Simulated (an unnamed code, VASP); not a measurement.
# Cross-check of CaI2 between VASP and the unnamed code

One calculation is typed for both programs; each brings its own data sets. How far apart do they land? The cell is taken from a series of runs on this material, whose earlier steps may have relaxed, scaled, displaced or heated it; both programs get it as it stands.

Program: the unnamed code. Level of theory: plane waves, with VASP 6.6.1 beside it; HSE06. Results are calculated unless marked as measured.

### 1. The structure

Symmetry: P-3m1, No. 164, trigonal system. The conventional cell has a = 4.529 Å, b = 4.529 Å, c = 7.210 Å, α = 90.00°, β = 90.00°, γ = 120.00°. Ca has 6 I at 3.13 Å nearest. I has 3 Ca at 3.13 Å nearest. Farther neighbours and most contacts between anions are not listed.

As a file:

```cif
data_structure
_symmetry_space_group_name_H-M 'P 1'
_symmetry_Int_Tables_number 1
_cell_length_a 4.5290
_cell_length_b 4.5290
_cell_length_c 7.2098
_cell_angle_alpha 90.000
_cell_angle_beta 90.000
_cell_angle_gamma 120.000
_cell_volume 128.07
loop_
_atom_site_label
_atom_site_type_symbol
_atom_site_fract_x
_atom_site_fract_y
_atom_site_fract_z
_atom_site_occupancy
Ca1 Ca 0.00000 0.00000 0.00000 1
I2 I 0.33333 0.66667 0.23839 1
I3 I 0.66667 0.33333 0.76161 1
```

### 2. VASP: single point, HSE06

With cell and atoms fixed, the geometry can't cause a difference; cores, projectors, grids and the points listed under the comparison can.

Lines of VASP's logs that name or quote its potential files are left out.

The run reads the wave functions of an earlier VASP run, which isn't shown here.

The input, INCAR:

```
SYSTEM = CaI2
PREC = Accurate
ENCUT = 400
EDIFF = 1E-06
NELM = 100
ISMEAR = 0
SIGMA = 0.01
LREAL = .FALSE.
ALGO = Normal
LHFCALC = .TRUE.
AEXX = 0.25
GGA = PE
HFSCREEN = 0.208
LASPH = .TRUE.
NBANDS = 18
PRECFOCK = Fast
LORBIT = 11
LWAVE = .FALSE.
LCHARG = .FALSE.
KPAR = 4
NCORE = 2
ISIF = 2
```

The input, POSCAR:

```
CaI2
1.0
    4.5289655350      0.0000000000      0.0000000000
   -2.2644827675      3.9221992062      0.0000000000
    0.0000000000      0.0000000000      7.2098299600
Ca I
1 2
Direct
    0.0000000000      0.0000000000      0.0000000000
    0.3333333333      0.6666666667      0.2383938290
    0.6666666667      0.3333333333      0.7616061710
```

The input, KPOINTS:

```
Automatic mesh
0
Gamma
4 4 2
0 0 0
```

The projector-augmented-wave data sets are Ca_sv and I (PBE family, release 64).

On the command line:

```bash
> mpirun -np 8 vasp_std
```

Numbers of over 12 decimals in the logs are rounded to 6 here.

What it wrote:

```text
[banner, memory and clock lines left out]
running    8 mpi-ranks, on    1 nodes
 distrk:  each k-point on    2 cores,    4 groups
 distr:  one band on    2 cores,    1 groups

 POSCAR found type information on POSCAR CaI
 POSCAR found :  2 types and       3 ions
 LDA part: xc-table for (Slater+PW92), standard interpolation
 found WAVECAR, reading the header
 POSCAR, INCAR and KPOINTS ok, starting setup
 FFT: planning ... GRIDC
 FFT: planning ... GRID_SOFT
 FFT: planning ... GRID
 reading WAVECAR
 the WAVECAR file was read successfully
 initial charge from wavefunction
 entering main loop
       N       E                     dE             d eps       ncg     rms          rms(c)
DAV:   1    -0.113225499469E+02   -0.11323E+02   -0.77339E-01   362   0.550E+00    0.526E+00
DAV:   2    -0.113246340825E+02   -0.20841E-02   -0.30184E-02   400   0.122E+00    0.323E+00
DAV:   3    -0.113215577123E+02    0.30764E-02   -0.37561E-03   402   0.436E-01    0.192E+00
DAV:   4    -0.113207524463E+02    0.80527E-03   -0.11879E-03   364   0.222E-01    0.112E+00
DAV:   5    -0.113205321274E+02    0.22032E-03   -0.36789E-04   432   0.104E-01    0.656E-01
DAV:   6    -0.113204589941E+02    0.73133E-04   -0.69982E-05   396   0.449E-02    0.376E-01
DAV:   7    -0.113204359642E+02    0.23030E-04   -0.24367E-05   416   0.254E-02    0.214E-01
DAV:   8    -0.113204298731E+02    0.60911E-05   -0.57152E-06   392   0.140E-02    0.123E-01
DAV:   9    -0.113204286952E+02    0.11779E-05   -0.18929E-06   346   0.905E-03    0.704E-02
DAV:  10    -0.113204287775E+02   -0.82308E-07   -0.77138E-07   288   0.611E-03
   1 F= -.11320429E+02 E0= -.11320429E+02  d E =-.240420E-85
```

From OUTCAR (step 2):

```text
ion  position               nearest neighbor table
   1  0.000  0.000  0.000-   2 3.13   3 3.13   3 3.13   2 3.13   3 3.13   2 3.13
   2  0.333  0.667  0.238-   1 3.13   1 3.13   1 3.13
   3  0.667  0.333  0.762-   1 3.13   1 3.13   1 3.13

  LATTYP: Found a hexagonal cell.
 ALAT       =     4.5289655350
 C/A-ratio  =     1.5919374754

 Subroutine GETGRP returns: Found 12 space group operations
 (whereof 12 operations were pure point group operations)

The static configuration has the point symmetry D_3d.

 Found      8 irreducible k-points:

   k-points           NKPTS =      8   k-points in BZ     NKDIM =     32   number of bands    NBANDS=     18

   dimension x,y,z NGX =    30 NGY =   30 NGZ =   48
   dimension x,y,z NGXF=    60 NGYF=   60 NGZF=   96

   ENCUT  =  400.0 eV  29.40 Ry    5.42 a.u.   7.39  7.39 11.76*2*pi/ulx,y,z

   NELECT =      24.0000    total number of electrons

 k-points in reciprocal lattice and weights: Automatic mesh
   0.00000000  0.00000000  0.00000000       0.031
   0.25000000 -0.00000000  0.00000000       0.188
   0.50000000 -0.00000000  0.00000000       0.094
   0.25000000  0.25000000  0.00000000       0.188
   0.00000000  0.00000000  0.50000000       0.031
   0.25000000 -0.00000000  0.50000000       0.188
   0.50000000 -0.00000000  0.50000000       0.094
   0.25000000  0.25000000  0.50000000       0.188

  exchange ACFDT corr.  =         0.00000000  see jH, gK, PRB 81, 115126

 average (electrostatic) potential at core
       1 -42.8728       2 -89.7082       3 -89.7082

 E-fermi :   0.4720

 k-point     1 :       0.0000    0.0000    0.0000
  band No.  band energies     occupation
    ...
      8      -0.6652      2.00000
      9      -0.6652      2.00000
     10       0.1245      2.00000
     11       0.1245      2.00000
     12       0.3347      2.00000
     13       5.5649      0.00000
     14       6.1602      0.00000
     15       6.1602      0.00000
     16       6.4730      0.00000
     17       6.5537      0.00000
    ...

 k-point     2 :       0.2500   -0.0000    0.0000
  band No.  band energies     occupation
    ...
      8      -1.3351      2.00000
      9      -0.9744      2.00000
     10      -0.7196      2.00000
     11      -0.2002      2.00000
     12       0.0811      2.00000
     13       5.5480      0.00000
     14       6.5878      0.00000
     15       6.7390      0.00000
     16       7.1151      0.00000
     17       7.5207      0.00000
    ...

 k-point     3 :       0.5000   -0.0000    0.0000
  band No.  band energies     occupation
    ...
      8      -1.6183      2.00000
      9      -0.9331      2.00000
     10      -0.7384      2.00000
     11      -0.5944      2.00000
     12      -0.5194      2.00000
     13       5.1337      0.00000
     14       6.8617      0.00000
     15       7.2384      0.00000
     16       7.3336      0.00000
     17       7.8917      0.00000
    ...

  Total        0.4167433      0.4167433      0.5775772      0.0000000      0.0000000      0.0000000
  in kB        5.2134537      5.2134537      7.2254835      0.0000000      0.0000000      0.0000000
  external PRESSURE =       5.8841303 kB  Pullay stress =       0.0000000 kB

  energy-cutoff  :      400.00
  volume of cell :      128.07
      direct lattice vectors                 reciprocal lattice vectors
     4.528965535  0.000000000  0.000000000     0.220800974  0.127479502  0.000000000
    -2.264482768  3.922199206  0.000000000     0.000000000  0.254959003  0.000000000
     0.000000000  0.000000000  7.209829960     0.000000000  0.000000000  0.138699526

 POSITION                                       TOTAL-FORCE (eV/Angst)
 -----------------------------------------------------------------------------------
      0.00000      0.00000      0.00000        -0.000000      0.000000      0.000000
     -0.00000      2.61480      1.71878         0.000000      0.000000      0.111311
      2.26448      1.30740      5.49105        -0.000000      0.000000     -0.111311
 -----------------------------------------------------------------------------------
    total drift:                               -0.000000      0.000000      0.000001

  FREE ENERGIE OF THE ION-ELECTRON SYSTEM (eV)
  ---------------------------------------------------
  free  energy   TOTEN  =       -11.3204287775 eV

  energy  without entropy=      -11.3204287775  energy(sigma->0) =      -11.32042878

 total charge
# of ion       s       p       d       tot
------------------------------------------
    1        2.027   5.853   0.178   8.057
    2        1.498   2.930   0.007   4.435
    3        1.498   2.930   0.007   4.435
--------------------------------------------------
tot          5.023  11.713   0.192  16.928

[... 3 further parts left out ...]
```

The run ends at a pressure of 0.59 GPa, with forces up to 0.11 eV/Å.

### 3. The unnamed code: single point, HSE06

The unnamed code runs on its default PAW (the set named soft_2) files.

The same cell, functional and mesh now go to the unnamed code, which takes its cutoff from its data sets.

The input, input.yaml:

```yaml
crystal:
  lattice:
    - [4.528965535, 0.0, 0.0]
    - [-2.2644827675, 3.9221992062, 0.0]
    - [0.0, 0.0, 7.20982996]
  atoms:
    - { symbol: Ca, position: [0.0, 0.0, 0.0] }
    - { symbol: I, position: [0.3333333333, 0.6666666667, 0.238393829] }
    - { symbol: I, position: [0.6666666667, 0.3333333333, 0.761606171] }
kpoints:
  mp_grid: { grid: [4, 4, 2] }
scf:
  occupations: { method: fixed }
hamiltonian:
  xc: hse06
output:
  efg: { quadrupole_moments_barn: { Ca: -0.0408, I: -0.68822 } }
```

On the command line:

```bash
> dft run input.yaml --threads 4 --pin off --max-ram 24576MiB --backend cpu --events-out ev --progress --plain --runs-dir out
```

What it wrote:

```text
I: output.efg is read without spin–orbit coupling, which moves field gradients at and beside such atoms by some per cent and up to a factor of two; PAW files take it under magnetization.noncollinear and magnetization.spin_orbit
Engine: dft, aarch64-unknown-linux-gnu
Pseudopotentials: kind: paw
Pseudopotential: Ca, paw, valence charge 10, recommended cutoff 420 eV (normal), Ca.paw
Pseudopotential: I, paw, valence charge 17, recommended cutoff 420 eV (normal), I.paw
Functional definition: HSE06
  parameter a = 0.25
  parameter omega = 0.11/bohr
  exchange = pbe_x - a*pbe_x_sr(omega) + a*exact_x_sr(omega)
  correlation = pbe_c
davidson cushion auto → on  (no smearing: the cushion is to keep the highest requested band from converging to the state above it; pin scf.eigensolver.cushion to override)
Crystal: 3 atoms, lattice volume = 128.072 Å³
Basis set: ecut = 420 eV, 2503 PW (Γ)
Bands: 27, of which v1, the nominal top of the filled ones, is band 22 counted from 1 (21 counted from 0)
Symmetry: 12 space group operations
Space group: P-3m1 (ITA 164), of the structure as read, at distance tolerance 5.0e-5 Å
k-points: 8 of 32
Non-local potential: Ca, projectors of the file, l = 0: 3, l = 1: 2, l = 2: 2
Non-local potential: I, projectors of the file, l = 0: 2, l = 1: 2, l = 2: 2, l = 3: 2
PAW form: soft (Blöchl's): semilocal exchange-correlation on the pseudo side does not see the compensation charge
PAW frozen core: Ca, regenerated for the run's functional, and the local potential with it (the file was generated under x = pbe(κ = 0.804, μ = 0.219515), c = pbe(β = 0.066725))
PAW frozen core: I, regenerated for the run's functional, and the local potential with it (the file was generated under x = pbe(κ = 0.804, μ = 0.219515), c = pbe(β = 0.066725))
PAW one-centre angular grid: Ca, 110 points (default); XC on 64 Gauss nodes
PAW one-centre angular grid: I, 590 points (default); XC on 96 Gauss nodes
Initial density: superposition of atomic densities (neutral atoms: chi_scale 0, normalization atom), corrected by the library's trained network
Initial wavefunctions: pseudopotential atomic-orbital guess
Functional: x = pbe(κ = 0.804, μ = 0.219515), c = pbe(β = 0.066725), warm-up for x = pbe(κ = 0.804, μ = 0.219515) + 0.25 (exact − pbe) at short range (hse, ω = 0.207870 Å⁻¹), c = pbe(β = 0.066725); HSE06 as pw.x's `hse` composes it (authors' and Libxc's form: `xc: wpbeh`)
SCF iter   1: F=—  HF=-16847.603977 eV  |F-HF|=—  |Δ(HF+E_count)|=         —  Δρ=5.20e-4  dr2=3.47e-4  ethr=1.77e-3  ⟨swp⟩=2.0  Hψ=1574  notcnv=0
preconditioner: auto → none  [insulator: Δε(μ)=3.678 eV  Ē_g=8.774 eV  n_scr=22 (ndim 8)  ℏωp=13.1 eV  f_vac=0.167]
iter 2 solved again at ethr=6.82e-8 eV; its pass at ethr=7.88e-7 eV (dr2=3.00e-5 eV) is discarded
SCF iter   2: F=-16847.604331 eV  HF=-16847.604234 eV  |F-HF|=9.69e-5  |Δ(HF+E_count)|=   2.57e-4  Δρ=2.17e-4  dr2=2.99e-5  ethr=6.82e-8  ⟨swp⟩=2.0  Hψ=1244  notcnv=0
SCF 1 stopped early in 2 iterations: F = -16847.604331 eV  dr2 = 2.99e-5
  greatest PAW one-centre occupation: 0.999 electrons in one spin orbital (limit 2), on the I atom at site 2 (counted from 0), in its partial waves of l = 2
Initial density: handed on by an earlier stage of this run
Initial wavefunctions: those handed on with the density
Functional: x = pbe(κ = 0.804, μ = 0.219515) + 0.25 (exact − pbe) at short range (hse, ω = 0.207870 Å⁻¹), c = pbe(β = 0.066725); HSE06 as pw.x's `hse` composes it (authors' and Libxc's form: `xc: wpbeh`)
Exchange kernel: α = 0.2500, screened, ω = 0.2079 Å⁻¹, Wigner–Seitz truncation, v(0) = 1034.5556 eV·Å³, q-mesh 4×4×2, nearest image of the exchange supercell L = 14.42 Å, pair-density grid 20×20×30, without the augmentation charges, whose exchange is taken in its separable form by FFT convolution over the k-point mesh (sized by the pseudopotential files, 27×27×50 at the most), smooth part of the exact exchange by density-matrix convolution
Frozen-core exchange: fock
SCF iter   1: F=—  HF=-16858.081465 eV  |F-HF|=—  |Δ(HF+E_count)|=         —  Δρ=2.47e-3  dr2=2.47e-2  ethr=6.79e-7  ⟨swp⟩=10.4  Hψ=1190  notcnv=0
preconditioner: auto → none  [insulator: Δε(μ)=4.903 eV  Ē_g=10.576 eV  n_scr=22 (ndim 8)  ℏωp=13.1 eV  f_vac=0.167]
SCF iter   2: F=—  HF=-16858.073388 eV  |F-HF|=—  |Δ(HF+E_count)|=   8.08e-3  Δρ=1.20e-3  dr2=4.35e-3  ethr=6.79e-7  ⟨swp⟩=6.6  Hψ=1007  notcnv=0  defer=5
SCF iter   3: F=—  HF=-16858.079143 eV  |F-HF|=—  |Δ(HF+E_count)|=   5.76e-3  Δρ=6.85e-4  dr2=6.99e-4  ethr=6.79e-7  ⟨swp⟩=6.2  Hψ=929  notcnv=0
SCF iter   4: F=—  HF=-16858.079008 eV  |F-HF|=—  |Δ(HF+E_count)|=   1.35e-4  Δρ=3.28e-4  dr2=1.36e-4  ethr=6.79e-7  ⟨swp⟩=4.6  Hψ=579  notcnv=0
SCF iter   5: F=—  HF=-16858.079009 eV  |F-HF|=—  |Δ(HF+E_count)|=   9.39e-7  Δρ=6.29e-5  dr2=3.42e-5  ethr=2.22e-7  ⟨swp⟩=3.9  Hψ=549  notcnv=0  defer=10
SCF iter   6: F=—  HF=-16858.079245 eV  |F-HF|=—  |Δ(HF+E_count)|=   2.35e-4  Δρ=8.26e-5  dr2=4.63e-5  ethr=1.91e-8  ⟨swp⟩=5.9  Hψ=857  notcnv=0  defer=5
SCF iter   7: F=-16858.079231 eV  HF=-16858.079231 eV  |F-HF|=1.89e-8  |Δ(HF+E_count)|=   1.34e-5  Δρ=7.69e-6  dr2=6.96e-7  ethr=1.91e-8  ⟨swp⟩=5.0  Hψ=729  notcnv=0
SCF 2 stopped early in 7 iterations: F = -16858.079231 eV  dr2 = 6.96e-7
hybrid outer 1: dexx = +7.590e-3 eV, tail = 1.77e-5 eV
Exchange kernel: α = 0.2500, screened, ω = 0.2079 Å⁻¹, Wigner–Seitz truncation, v(0) = 1034.5556 eV·Å³, q-mesh 4×4×2, nearest image of the exchange supercell L = 14.42 Å, pair-density grid 20×20×30, without the augmentation charges, whose exchange is taken in its separable form by FFT convolution over the k-point mesh (sized by the pseudopotential files, 27×27×50 at the most), smooth part of the exact exchange by density-matrix convolution
Frozen-core exchange: fock
SCF iter   1: F=—  HF=-16858.079125 eV  |F-HF|=—  |Δ(HF+E_count)|=         —  Δρ=3.00e-5  dr2=1.84e-6  ethr=2.02e-7  ⟨swp⟩=5.4  Hψ=621  notcnv=0
preconditioner: auto → none  [insulator: Δε(μ)=4.790 eV  Ē_g=10.414 eV  n_scr=22 (ndim 8)  ℏωp=13.1 eV  f_vac=0.168]
iter 2 solved again at ethr=9.26e-11 eV; its pass at ethr=3.82e-9 eV (dr2=4.08e-8 eV) is discarded
SCF iter   2: F=-16858.079124 eV  HF=-16858.079124 eV  |F-HF|=1.22e-8  |Δ(HF+E_count)|=   5.78e-7  Δρ=9.96e-6  dr2=7.31e-8  ethr=9.26e-11  ⟨swp⟩=3.1  Hψ=1188  notcnv=0
SCF 3 converged in 2 iterations: F = -16858.079124 eV  dr2 = 7.31e-8
hybrid outer 2: dexx = +2.826e-7 eV, tail = 1.71e-7 eV, Δε = 2.85e-3 eV (about 3.46e-4 eV left of the loop's levels)
the search or the solves at the SCF's close seem to have found levels that the self-consistency loop had missed (the run counts 1). By its estimate they hold under 1e-12 electrons; where the run keeps them, the occupations were computed again with them
hybrid SCF converged: 2 outer / 9 inner (+2 warm-up), last move |dexx| = 2.83e-7 eV, tail = 1.71e-7 eV
Stability not checked: this state was not tested for a lower state beside it, because the functional holds exact exchange (a hybrid, or Hartree-Fock), whose exchange loop this test does not read (fock_operator; see scf.lower_state_search)
Free energy (F): -16858.079125 eV
Frozen-core exchange: fock
Harris-Foulkes:  -16858.079125 eV  (|F-HF|=1.22e-8)
Internal energy: -16858.079125 eV  (E = F + TS)
E sigma→0 (E₀):  -16858.079125 eV
Fermi energy:    2.865013 eV
--- Per-component energies (eV) ---
  E_band       = -1070.788509
  E_kinetic    = 654.751002
  E_local      = -5348.523202  (includes V_loc(G=0)·N_el)
  E_nonlocal   = -118.267610
  E_hartree    = 2582.255945
  E_xc         = -316.456163
  E_vxc        = -342.162413  (∫ρ·V_xc dr)
  E_exx        = -129.165185  (= α·E_x^exact, valence–valence)
  E_paw        = -10450.266654  (= ΣΔE_a)
  E_vpaw       = -822.759105  (= ΣTr[D̂ρ^β])
  E_aug_tail   = -0.000017  (compensation charges beyond the density's cutoff)
  E_ewald      = -3731.539976
  E_core_change = -0.867267  (= ΣΔE_core)
  E_smearing   = -0.000000  (= −TS)
  E_closure    = -0.000000  (closes the sum)
  Σ components = -16858.079125   (vs F -16858.079125, Δ=0.00e0)
--- PAW observables at the nuclei: V_zz in 10²¹ V/m², potentials from the cell's mean, atoms counted from 1 ---
  atom   1  Ca V_zz =    +0.481222   η = 0.0000   by run symmetry: allowed   C_q = -0.4747 MHz
            electrostatic potential = -2210.697737 V   contact ρ = none
  atom   2  I  V_zz =    -3.631583   η = 0.0000   by run symmetry: allowed   C_q = +60.4335 MHz
            electrostatic potential = -8885.504444 V   contact ρ = none
  atom   3  I  V_zz =    -3.631583   η = 0.0000   by run symmetry: allowed   C_q = +60.4335 MHz
            electrostatic potential = -8885.504444 V   contact ρ = none
--- Band table (eV; the first three rows and the last of 8) ---
  k-point 0: bands = [... 18 lower, 1.8667, 2.6547, 2.6547, 2.8650, 8.1171]
  k-point 1: bands = [... 18 lower, 1.9260, 1.9260, 2.5737, 2.5737, 8.4563]
  k-point 2: bands = [... 18 lower, 1.5561, 1.8112, 2.3303, 2.6103, 8.0687]
  k-point 7: bands = [... 18 lower, 1.2984, 1.6554, 2.0510, 2.2318, 8.6468]
  guard bands above this table: 4 of the run's 27 bands. The solve was not asked for them (output.publish_guard_bands: true or output.eigenvalues: true publishes all)
```

Wall time 8.1 s (4 threads of Arm Neoverse V1, shared host); peak memory 1.3 GiB.

The column dr2 measures how far the density is from self-consistency, as an energy; F and HF (Harris–Foulkes) agree once it is small.

### 4. Side by side

Known differences besides the potentials themselves: exact exchange at q = 0 is treated differently, which shows on coarse meshes; VASP keeps PBE cores, the unnamed code makes them for the functional; fixed occupations in the unnamed code, narrow Gaussian smearing in VASP; the data sets hold 44 valence electrons in the unnamed code (on its default PAW (the set named soft_2) files) and 24 in VASP; the cutoff is 420 eV in the unnamed code and 400 eV in VASP; VASP takes a coarser grid for exact exchange (PRECFOCK = Fast). Total energies have different zeros and are not compared.

The two programs side by side:

```csv
quantity,unnamed code,VASP,difference
gap on the k mesh (eV),4.789,4.799,-0.010
```

A gap on the mesh is an upper bound, since the band edges may lie between its points.

### 5. Results

* difference in gap on the k mesh (single point, HSE06): -0.010 eV

In words: The difference in gap on the k mesh is -0.010 eV (single point, HSE06), within the 0.08 eV picked in this series as the mark of a large difference. The data sets hold unlike numbers of valence electrons (44 in the unnamed code and 24 in VASP), so part of the differences may come from the potentials. How closely two codes agree says nothing of how well the functional describes the real material.

[Lines on the potential files, build, host, timing and source positions are cut from VASP's logs without a mark.]

[Logs are printed without paths, hosts, clocks, repeated set-up lines and the standing remarks that a program may print on its own settings, such as how far it seeks lower states.]

[Hosts, paths, dates, database ids (printed as entryN), source tags and the programs' standing remarks are cut or masked in the printed files.]

[VASP runs that did not converge can be left out without a line of their own.]
